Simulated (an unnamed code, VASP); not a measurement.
# Cross-check of Bi (Bismuth) between VASP and the unnamed code

Wanted: the spread between two codes on one cell, functional and k mesh. The cell is taken from a series of runs on this material, whose earlier steps may have relaxed, scaled, displaced or heated it; both programs get it as it stands.

Program: the unnamed code. Level of theory: plane waves, with VASP 6.6.1 beside it; LDA. Results are calculated unless marked as measured.

### 1. Set-up

The structure is trigonal, space group R-3m (No. 166). The conventional cell has a = 4.484 Å, b = 4.484 Å, c = 11.435 Å, α = 90.00°, β = 90.00°, γ = 120.00°. Bi has 6 Bi at 3.06 to 3.39 Å nearest.

Structure file:

```cif
data_structure
_symmetry_space_group_name_H-M 'P 1'
_symmetry_Int_Tables_number 1
_cell_length_a 4.6077
_cell_length_b 4.6077
_cell_length_c 4.6077
_cell_angle_alpha 58.235
_cell_angle_beta 58.235
_cell_angle_gamma 58.235
_cell_volume 66.38
loop_
_atom_site_label
_atom_site_type_symbol
_atom_site_fract_x
_atom_site_fract_y
_atom_site_fract_z
_atom_site_occupancy
Bi1 Bi 0.23767 0.23767 0.23767 1
Bi2 Bi 0.76233 0.76233 0.76233 1
```

### 2. VASP: zone-centre phonons, LDA

Second derivatives magnify differences that forces hide, and they need a tight electronic threshold.

Lines of VASP's logs that name or quote its potential files are left out.

Input file INCAR:

```
SYSTEM = Bi
PREC = Accurate
ENCUT = 500
EDIFF = 1E-08
NELM = 120
ISMEAR = 1
SIGMA = 0.2
LREAL = .FALSE.
ALGO = Normal
GGA = PW92
NBANDS = 21
LORBIT = 11
LWAVE = .FALSE.
LCHARG = .FALSE.
ISIF = 2
IBRION = 8
LASPH = .TRUE.
GGA_COMPAT = .FALSE.
KPAR = 2
```

Input file POSCAR:

```
Bi
1.0
    2.2421135327      1.2944848517      3.8115422885
   -2.2421135327      1.2944848517      3.8115422885
    0.0000000000     -2.5889697033      3.8115422886
Bi
2
Direct
    0.2376690666      0.2376690666      0.2376690666
    0.7623309334      0.7623309334      0.7623309334
```

Input file KPOINTS:

```
Automatic mesh
0
Gamma
12 12 12
0 0 0
```

Potentials, in the order of the species: Bi_d (LDA family, release 64).

Launch:

```sh
$ mpirun -np 2 vasp_std
```

Numbers of over 12 decimals in the logs are rounded to 6 here.

Output:

```text
[banner, memory and clock lines left out]
running    2 mpi-ranks, on    1 nodes
 distrk:  each k-point on    1 cores,    2 groups
 distr:  one band on    1 cores,    1 groups

 POSCAR found type information on POSCAR Bi
 POSCAR found :  1 types and       2 ions
|                                                                             |
|               ----> ADVICE to this user running VASP <----                  |
|                                                                             |
|     You enforced a specific xc type in the INCAR file but a different       |
|     [... a line on the potential file left out ...]
|     I HOPE YOU KNOW WHAT YOU ARE DOING!                                     |
|                                                                             |

 LDA part: xc-table for (Slater(with rela. corr.)+PW92), standard interpolation
 POSCAR, INCAR and KPOINTS ok, starting setup
 FFT: planning ... GRIDC
 FFT: planning ... GRID_SOFT
 FFT: planning ... GRID
 WAVECAR not read
 entering main loop
       N       E                     dE             d eps       ncg     rms          rms(c)
DAV:   1     0.303064343360E+03    0.30306E+03   -0.16173E+04  7948   0.171E+03
DAV:   2     0.162993988834E+02   -0.28676E+03   -0.28036E+03  8003   0.443E+02
DAV:   3    -0.825323191351E+01   -0.24553E+02   -0.24236E+02  9450   0.147E+02
DAV:   4    -0.909665890898E+01   -0.84343E+00   -0.84290E+00  9410   0.299E+01
DAV:   5    -0.913629208001E+01   -0.39633E-01   -0.39632E-01 11470   0.580E+00    0.106E+00
DAV:   6    -0.912152238828E+01    0.14770E-01   -0.18169E-02 10145   0.152E+00    0.614E-01
DAV:   7    -0.911472634127E+01    0.67960E-02   -0.11710E-02 10249   0.122E+00    0.104E-01
DAV:   8    -0.911465338687E+01    0.72954E-04   -0.11577E-03  9063   0.419E-01    0.172E-02
DAV:   9    -0.911465862549E+01   -0.52386E-05   -0.52386E-05 12011   0.582E-02    0.607E-03
DAV:  10    -0.911465848301E+01    0.14248E-06   -0.19197E-06 10438   0.106E-02    0.155E-03
DAV:  11    -0.911465852616E+01   -0.43150E-07   -0.15053E-07 10174   0.275E-03    0.561E-04
DAV:  12    -0.911465852988E+01   -0.37130E-08   -0.18736E-08  7500   0.111E-03
   1 F= -.91146585E+01 E0= -.91152264E+01  d E =0.170363E-02
 Linear response reoptimize wavefunctions to high precision
DAV:   1    -0.911465852954E+01    0.33879E-09   -0.18944E-09  5699   0.511E-04
DAV:   2    -0.911465852957E+01   -0.31832E-10   -0.42564E-10  5194   0.235E-04
 Linear response DOF=           2
 Linear response progress:
  Degree of freedom:   1/  2
       N       E                     dE             d eps       ncg     rms          rms(c)
RMM:   1    -0.330740954715E+00   -0.33074E+00    0.23598E-01 48328   0.845E+00
RMM:   2    -0.339520424680E+00   -0.87795E-02   -0.20840E-02 62296   0.120E+00    0.447E-02
RMM:   3    -0.339759487426E+00   -0.23906E-03   -0.17479E-03 66881   0.338E-01    0.253E-02
RMM:   4    -0.339675852380E+00    0.83635E-04   -0.14105E-04 69239   0.104E-01    0.592E-03
RMM:   5    -0.339686216944E+00   -0.10365E-04   -0.18581E-05 64798   0.340E-02    0.236E-03
RMM:   6    -0.339692216959E+00   -0.60000E-05   -0.36128E-06 67766   0.150E-02    0.990E-04
RMM:   7    -0.339691308768E+00    0.90819E-06   -0.67635E-07 67763   0.500E-03    0.330E-04
RMM:   8    -0.339687349745E+00    0.39590E-05    0.25536E-07 69182   0.184E-03    0.105E-04
RMM:   9    -0.339685702641E+00    0.16471E-05    0.15319E-07 69514   0.821E-04    0.267E-05
RMM:  10    -0.339685573600E+00    0.12904E-06    0.15090E-08 72436   0.415E-04    0.141E-05
RMM:  11    -0.339685447291E+00    0.12631E-06    0.13361E-07 71881   0.259E-04    0.879E-06
RMM:  12    -0.339685142431E+00    0.30486E-06    0.98386E-08 69527   0.182E-04    0.296E-06
RMM:  13    -0.339685228573E+00   -0.86142E-07    0.34706E-08 67792   0.140E-04    0.303E-06
RMM:  14    -0.339685164325E+00    0.64248E-07    0.19594E-08 69523   0.120E-04    0.135E-06
RMM:  15    -0.339685122225E+00    0.42101E-07    0.57761E-10 74698   0.112E-04    0.199E-07
RMM:  16    -0.339685129232E+00   -0.70075E-08   -0.67449E-09 76919   0.107E-04    0.434E-07
 first order change of Fermi-energy  -0.13624E-04
 force on displaced ion       1 direction 1 :  -1.601   0.000   0.000
 Linear response progress:
  Degree of freedom:   2/  2
       N       E                     dE             d eps       ncg     rms          rms(c)
RMM:   1    -0.331351352895E+00   -0.33135E+00    0.26138E-01 10514   0.855E+00
RMM:   2    -0.340034828638E+00   -0.86835E-02   -0.19997E-02 13586   0.119E+00    0.398E-02
RMM:   3    -0.340176371310E+00   -0.14154E-03   -0.16363E-03 14584   0.328E-01    0.222E-02
RMM:   4    -0.340015538264E+00    0.16083E-03   -0.14034E-04 14867   0.105E-01    0.564E-03
RMM:   5    -0.340025877579E+00   -0.10339E-04   -0.17393E-05 14883   0.323E-02    0.321E-03
RMM:   6    -0.340037014540E+00   -0.11137E-04   -0.30760E-06 14129   0.142E-02    0.808E-04
RMM:   7    -0.340038190711E+00   -0.11762E-05   -0.42817E-07 14746   0.477E-03    0.541E-04
RMM:   8    -0.340035779387E+00    0.24113E-05   -0.54486E-08 13221   0.179E-03    0.813E-05
RMM:   9    -0.340035347035E+00    0.43235E-06   -0.28183E-08 15363   0.857E-04    0.538E-05
RMM:  10    -0.340035141761E+00    0.20527E-06   -0.11513E-08 14791   0.366E-04    0.353E-05
RMM:  11    -0.340034982625E+00    0.15914E-06   -0.18536E-08 14621   0.228E-04    0.851E-06
RMM:  12    -0.340034998719E+00   -0.16094E-07   -0.20366E-08 15572   0.161E-04    0.228E-06
RMM:  13    -0.340034997970E+00    0.74919E-09   -0.17418E-08 15625   0.127E-04    0.106E-06
 first order change of Fermi-energy   0.30693E+00
 force on displaced ion       1 direction 3 :   0.000  -0.000  -3.864
 Linear response finished
```

From OUTCAR (step 2):

```text
ion  position               nearest neighbor table
   1  0.238  0.238  0.238-   2 3.06   2 3.06   2 3.06   2 3.39   2 3.39   2 3.39
   2  0.762  0.762  0.762-   1 3.06   1 3.06   1 3.06   1 3.39   1 3.39   1 3.39

  LATTYP: Found a trigonal (rhomboedric) cell.
 ALAT       =     4.6076695565
 COS(alpha) =     0.5264317866

 Subroutine GETGRP returns: Found 12 space group operations
 (whereof 12 operations were pure point group operations)

The static configuration has the point symmetry D_3d.

 Found    189 irreducible k-points:

   k-points           NKPTS =    189   k-points in BZ     NKDIM =    189   number of bands    NBANDS=     21

   dimension x,y,z NGX =    36 NGY =   36 NGZ =   36
   dimension x,y,z NGXF=    72 NGYF=   72 NGZF=   72

   ENCUT  =  500.0 eV  36.75 Ry    6.06 a.u.   8.40  8.40  8.40*2*pi/ulx,y,z

   NELECT =      30.0000    total number of electrons

 k-points in reciprocal lattice and weights: Automatic mesh
   0.00000000  0.00000000  0.00000000       0.001
   0.08333333  0.00000000 -0.00000000       0.003
   0.16666667 -0.00000000  0.00000000       0.003
   0.25000000  0.00000000  0.00000000       0.003
   0.33333333  0.00000000 -0.00000000       0.003
   0.41666667  0.00000000 -0.00000000       0.003
   0.50000000  0.00000000  0.00000000       0.002
   0.08333333  0.08333333 -0.00000000       0.003
   0.16666667  0.08333333 -0.00000000       0.007
[...]
-0.41666667  0.50000000  0.41666667       0.003
   0.50000000  0.50000000  0.50000000       0.001

 average (electrostatic) potential at core
       1-104.0996       2-104.0996

  Total        0.2170089      0.2170089      0.2072010      0.0000000     -0.0000000      0.0000000
  in kB        5.2381932      5.2381932      5.0014483      0.0000000     -0.0000000      0.0000000
  external PRESSURE =       5.1592782 kB  Pullay stress =       0.0000000 kB

  energy-cutoff  :      500.00
  volume of cell :       66.38
      direct lattice vectors                 reciprocal lattice vectors
     2.242113533  1.294484852  3.811542289     0.223003872  0.128751346  0.087453663
    -2.242113533  1.294484852  3.811542289    -0.223003872  0.128751346  0.087453663
     0.000000000 -2.588969703  3.811542289     0.000000000 -0.257502691  0.087453663

 POSITION                                       TOTAL-FORCE (eV/Angst)
 -----------------------------------------------------------------------------------
      0.00000      0.00000      2.71766         0.000000      0.000000      0.014361
      0.00000      0.00000      8.71697         0.000000     -0.000000     -0.014361
 -----------------------------------------------------------------------------------
    total drift:                                0.000000     -0.000000      0.000000

 Eigenvectors and eigenvalues of the dynamical matrix
 ----------------------------------------------------

   1 f  =    3.006197 THz    18.888494 2PiTHz  100.275947 cm-1    12.432627 meV
             X         Y         Z           dx          dy          dz
      0.000000  0.000000  2.717657     0.000000    0.000000   -0.707107
      0.000000  0.000000  8.716970    -0.000000   -0.000000    0.707107

   2 f  =    1.935238 THz    12.159461 2PiTHz   64.552603 cm-1     8.003499 meV
             X         Y         Z           dx          dy          dz
      0.000000  0.000000  2.717657     0.000000    0.707107    0.000000
      0.000000  0.000000  8.716970    -0.000000   -0.707107   -0.000000

   3 f  =    1.935238 THz    12.159461 2PiTHz   64.552603 cm-1     8.003499 meV
             X         Y         Z           dx          dy          dz
      0.000000  0.000000  2.717657    -0.707107    0.000000   -0.000000
      0.000000  0.000000  8.716970     0.707107   -0.000000   -0.000000

   4 f/i=    0.000000 THz     0.000000 2PiTHz    0.000000 cm-1     0.000000 meV
             X         Y         Z           dx          dy          dz
      0.000000  0.000000  2.717657    -0.672809   -0.192268   -0.101788
      0.000000  0.000000  8.716970    -0.672809   -0.192268   -0.101788

   5 f/i=    0.000000 THz     0.000000 2PiTHz    0.000001 cm-1     0.000000 meV
             X         Y         Z           dx          dy          dz
      0.000000  0.000000  2.717657     0.169708   -0.256859   -0.636571
      0.000000  0.000000  8.716970     0.169708   -0.256859   -0.636571

   6 f/i=    0.000000 THz     0.000000 2PiTHz    0.000001 cm-1     0.000000 meV
             X         Y         Z           dx          dy          dz
      0.000000  0.000000  2.717657    -0.136114    0.630124   -0.290545
      0.000000  0.000000  8.716970    -0.136114    0.630124   -0.290545

 ELASTIC MODULI CONTR FROM IONIC RELAXATION (kBar)
 Direction    XX          YY          ZZ          XY          YZ          ZX
 --------------------------------------------------------------------------------
 XX        -151.2523     40.1345    -99.9548      0.0000    198.6459     -0.0000
 YY          40.1345   -151.2523    -99.9548     -0.0000   -198.6459      0.0000
 ZZ         -99.9548    -99.9548   -179.8267      0.0000      0.0000     -0.0000
 XY           0.0000     -0.0000      0.0000    -95.6934     -0.0000    196.0263
 YZ         198.6459   -198.6459      0.0000     -0.0000   -412.3607      0.0000
 ZX          -0.0000      0.0000     -0.0000    196.0263      0.0000   -401.5564
 --------------------------------------------------------------------------------
```

### 3. The unnamed code: zone-centre phonons, LDA

The unnamed code runs on its PAW soft_1 files.

The same cell, functional (in two slightly different forms), mesh and smearing now go to the unnamed code, which takes its cutoff from its data sets.

Input file input.yaml:

```yaml
crystal:
  lattice:
    - [2.2421135327, 1.2944848517, 3.8115422885]
    - [-2.2421135327, 1.2944848517, 3.8115422885]
    - [0.0, -2.5889697033, 3.8115422886]
  atoms:
    - { symbol: Bi, position: [0.2376690666, 0.2376690666, 0.2376690666] }
    - { symbol: Bi, position: [0.7623309334, 0.7623309334, 0.7623309334] }
kpoints:
  mp_grid: { grid: [12, 12, 12] }
hamiltonian:
  xc: lda
  pseudopotentials: { kind: paw, paw: { folder: soft_1 }, xc_functional: pbe }
scf:
  occupations: { method: methfessel_paxton, width: 0.2 }
output:
  eigenvalues: true
phonons:
  method: dfpt
```

Launch:

```sh
$ dft run input.yaml --threads 4 --pin off --max-ram 10240MiB --backend cpu --events-out ev --progress --plain --runs-dir out
```

Output:

```text
Engine: dft, aarch64-unknown-linux-gnu
Pseudopotentials: kind: paw
Pseudopotential: Bi, paw, valence charge 15, recommended cutoff 420 eV (normal), soft_1/Bi.paw
Functional definition: SPW92
  exchange = slater_x
  correlation = pw_c
Crystal: 2 atoms, lattice volume = 66.375 Å³
Basis set: ecut = 420 eV, 1291 PW (Γ), exchange–correlation on 64×64×64 points (8 copies of the dense FFT grid, shifted against one another)
Bands: 19, of which v1, the nominal top of the filled ones, is band 15 counted from 1 (14 counted from 0)
Symmetry: 12 space group operations
k-points: 476 of 1728 (irreducible under 2 space group operations, time reversal used)
Non-local potential: Bi, projectors of the file, l = 0: 2, l = 1: 2, l = 2: 2, l = 3: 1
PAW form: soft (Blöchl's): semilocal exchange-correlation on the pseudo side does not see the compensation charge
PAW frozen core: Bi, regenerated for the run's functional, and the local potential with it (the file was generated under x = pbe(κ = 0.804, μ = 0.219515), c = pbe(β = 0.066725))
PAW one-centre angular grid: Bi, 590 points (default); XC on 64 Gauss nodes
Initial density: superposition of atomic densities (chi_scale 0.1, normalization cell)
Initial wavefunctions: pseudopotential atomic-orbital guess
Functional: x = slater, c = lda
SCF iter   1: F=—  HF=-24175.708640 eV  |F-HF|=—  |Δ(HF+E_count)|=         —  Δρ=1.16e-2  dr2=7.70e-2  ethr=3.10e-3  ⟨swp⟩=5.5  Hψ=43669  notcnv=0
preconditioner: auto → Kerker (q_TF=auto, 2.390 Å⁻¹)  [metal: Δε(μ)=0.046 eV  Ē_g=20.340 eV  σ=0.200 eV  W_gap=0.19  n_scr=14 (ndim 8)  ℏωp=25.0 eV  f_vac=0.000  D(μ)=0.20/eV (n_scr^D=0)]
SCF iter   2: F=—  HF=-24175.692415 eV  |F-HF|=—  |Δ(HF+E_count)|=   1.62e-2  S|Δr|=    0.00e0  Δρ=7.27e-3  dr2=3.23e-2  ethr=2.57e-4  ⟨swp⟩=1.0  Hψ=12852  notcnv=0
SCF iter   3: F=—  HF=-24175.685335 eV  |F-HF|=—  |Δ(HF+E_count)|=   7.08e-3  S|Δr|=    0.00e0  Δρ=1.04e-3  dr2=1.22e-3  ethr=1.08e-4  ⟨swp⟩=2.0  Hψ=16196  notcnv=0
SCF iter   4: F=—  HF=-24175.685165 eV  |F-HF|=—  |Δ(HF+E_count)|=   1.70e-4  S|Δr|=    0.00e0  Δρ=3.36e-4  dr2=1.19e-4  ethr=4.07e-6  ⟨swp⟩=3.0  Hψ=16414  notcnv=0
SCF iter   5: F=—  HF=-24175.685165 eV  |F-HF|=—  |Δ(HF+E_count)|=   2.06e-7  S|Δr|=    0.00e0  Δρ=1.51e-4  dr2=1.82e-5  ethr=3.96e-7  ⟨swp⟩=2.0  Hψ=15498  notcnv=0
SCF iter   6: F=—  HF=-24175.685153 eV  |F-HF|=—  |Δ(HF+E_count)|=   1.20e-5  S|Δr|=    0.00e0  Δρ=2.01e-5  dr2=3.74e-7  ethr=6.05e-8  ⟨swp⟩=2.0  Hψ=16188  notcnv=0
SCF iter   7: F=—  HF=-24175.685157 eV  |F-HF|=—  |Δ(HF+E_count)|=   3.70e-6  S|Δr|=    0.00e0  Δρ=4.73e-6  dr2=2.49e-8  ethr=1.25e-9  ⟨swp⟩=2.0  Hψ=11477  notcnv=0
SCF iter   8: F=—  HF=-24175.685157 eV  |F-HF|=—  |Δ(HF+E_count)|=   3.26e-9  S|Δr|=    0.00e0  Δρ=1.45e-6  dr2=1.91e-9  ethr=8.30e-11  ⟨swp⟩=2.7  Hψ=16554  notcnv=0
SCF iter   9: F=—  HF=-24175.685157 eV  |F-HF|=—  |Δ(HF+E_count)|=  4.22e-10  S|Δr|=    0.00e0  Δρ=2.30e-7  dr2=3.70e-11  ethr=6.36e-12  ⟨swp⟩=2.3  Hψ=15660  notcnv=0
SCF iter  10: F=-24175.685157 eV  HF=-24175.685157 eV  |F-HF|=0.00e0  |Δ(HF+E_count)|=  1.82e-11  S|Δr|=    0.00e0  Δρ=6.34e-8  dr2=4.52e-12  ethr=1.00e-12  ⟨swp⟩=5.4  Hψ=38582  notcnv=0
SCF 1 converged in 10 iterations: F = -24175.685157 eV  dr2 = 4.52e-12
  greatest PAW one-centre occupation: 0.988 electrons in one spin orbital (limit 2), on the Bi atom at site 1 (counted from 0), in its partial waves of l = 2
DFPT response loops at Γ: preconditioner auto → Kerker (q_TF=auto, 2.390 Å⁻¹) (partly filled bands, converged f_vac=0.000); β = 1.00, the filter's whole step (`scf.mixing.beta` (0.50) is not read by the response loops under this deck's `scf.mixing.preconditioner`; to damp them name `kerker` or `kerker_dos`, under which they read `scf.mixing.beta`, and type it under 1.00, their step now; both keys bind the ground state too); Broyden in place of MSR1
SCF converged after 10 iterations
Stability not checked: this state was not tested for a lower state beside it, because cold or Methfessel-Paxton smearing, or corrected tetrahedra, fill the levels in a way that the test cannot read (fill_not_monotonic; see scf.lower_state_search)
Free energy (F): -24175.685157 eV
Harris-Foulkes:  -24175.685157 eV  (|F-HF|=0.00e0)
Internal energy: -24175.686820 eV  (E = F + TS)
E sigma→0 (E₀):  -24175.685573 eV
Entropy (-TS):   0.001663 eV (0.832 meV/atom)
Fermi energy:    10.276043 eV
--- Per-component energies (eV) ---
  E_band       = -201.566464
  E_kinetic    = 511.570422
  E_local      = -2628.127873  (includes V_loc(G=0)·N_el)
  E_nonlocal   = 825.217507
  E_hartree    = 974.932813
  E_xc         = -301.980493
  E_vxc        = -263.787227  (∫ρ·V_xc dr)
  E_paw        = -20705.260379  (= ΣΔE_a)
  E_vpaw       = -596.305348  (= ΣTr[D̂ρ^β])
  E_aug_tail   = 0.000444  (compensation charges beyond the density's cutoff)
  E_ewald      = -2852.029620
  E_core_change = -0.009642  (= ΣΔE_core)
  E_smearing   = 0.001663  (= −TS)
  E_closure    = -0.000000  (closes the sum)
  Σ components = -24175.685157   (vs F -24175.685157, Δ=0.00e0)
--- Band table (eV; the first three rows and the last of 476) ---
  k-point 0: bands = [... 11 lower, 2.9025, 8.7254, 8.9442, 8.9442, 13.1170, 13.3932, 13.3932, 15.8353]
  k-point 1: bands = [... 11 lower, 2.7226, 8.7603, 8.9508, 8.9756, 12.9361, 13.0515, 13.1878, 15.5100]
  k-point 2: bands = [... 11 lower, 2.2334, 8.8312, 8.9757, 9.0741, 12.2445, 12.5715, 12.6842, 15.2859]
  k-point 475: bands = [... 11 lower, -0.0937, 9.4436, 9.7223, 9.7223, 10.7082, 10.7082, 10.8070, 17.7300]
--- Phonons (Γ-DFPT): 2 representative perturbations + reference, on 476 of 1728 k-points (Σ response iterations 4) ---
  k mesh reduced under 2 symmetry operations, with k and −k counted as one. Each operation leaves every solved perturbation unchanged. A smaller set is not used because it would not reduce the number of displacements times k-points to solve
  ASR residual: 2.661e-4 → 0.000e0 eV/Å²; symmetrization residual: 2.558e-5 eV/Å²
  ASR residual per site (eV/Å²): 2.66e-4 2.66e-4
  Γ frequencies (cm⁻¹): 0.00 0.00 0.00 63.36 63.36 99.34
  non-analytic LO–TO correction: not included (Born effective charges unavailable; polar crystals: no LO–TO splitting at Γ)
```

It took 30 s on 4 threads of Arm Neoverse V2, shared host; peak memory 1.7 GiB.

### 4. Differences

Known differences besides the potentials themselves: the cutoff is 420 eV in the unnamed code and 500 eV in VASP; VASP's log shows a relativistic correction to its local exchange, the unnamed code's none. Total energies have different zeros and are not compared.

The two programs side by side:

```csv
quantity,unnamed code,VASP,difference
optical mode 1 to 2 (cm⁻¹),63.4,64.6,-1.85 %
optical mode 3 (cm⁻¹),99.3,100.3,-0.93 %
```

Modes are paired by rising frequency, not by their patterns, so a pair may set unlike modes beside each other; they are those without the splitting of longitudinal modes.

### 5. What came out

* r.m.s. difference of the optical zone-centre modes, each program's sorted by frequency (zone-centre phonons, LDA): 1.1 cm⁻¹
* difference in optical mode 1 to 2 (zone-centre phonons, LDA): -1.8 %

In words: The r.m.s. difference of the optical zone-centre modes, each program's sorted by frequency is 1.1 cm⁻¹ (zone-centre phonons, LDA). Among the rows given in per cent, the largest difference of the zone-centre phonons, LDA pair is in optical mode 1 to 2, -1.8 %. Such differences can come from data sets, numerical settings and the points named under the comparisons, not from the functional's error against experiment.

[Lines on the potential files, build, host, timing and source positions are cut from VASP's logs without a mark.]

[Logs are printed without paths, hosts, clocks, repeated set-up lines and the standing remarks that a program may print on its own settings, such as how far it seeks lower states.]

[Hosts, paths, dates, database ids (printed as entryN), source tags and the programs' standing remarks are cut or masked in the printed files.]

[VASP runs that did not converge can be left out without a line of their own.]
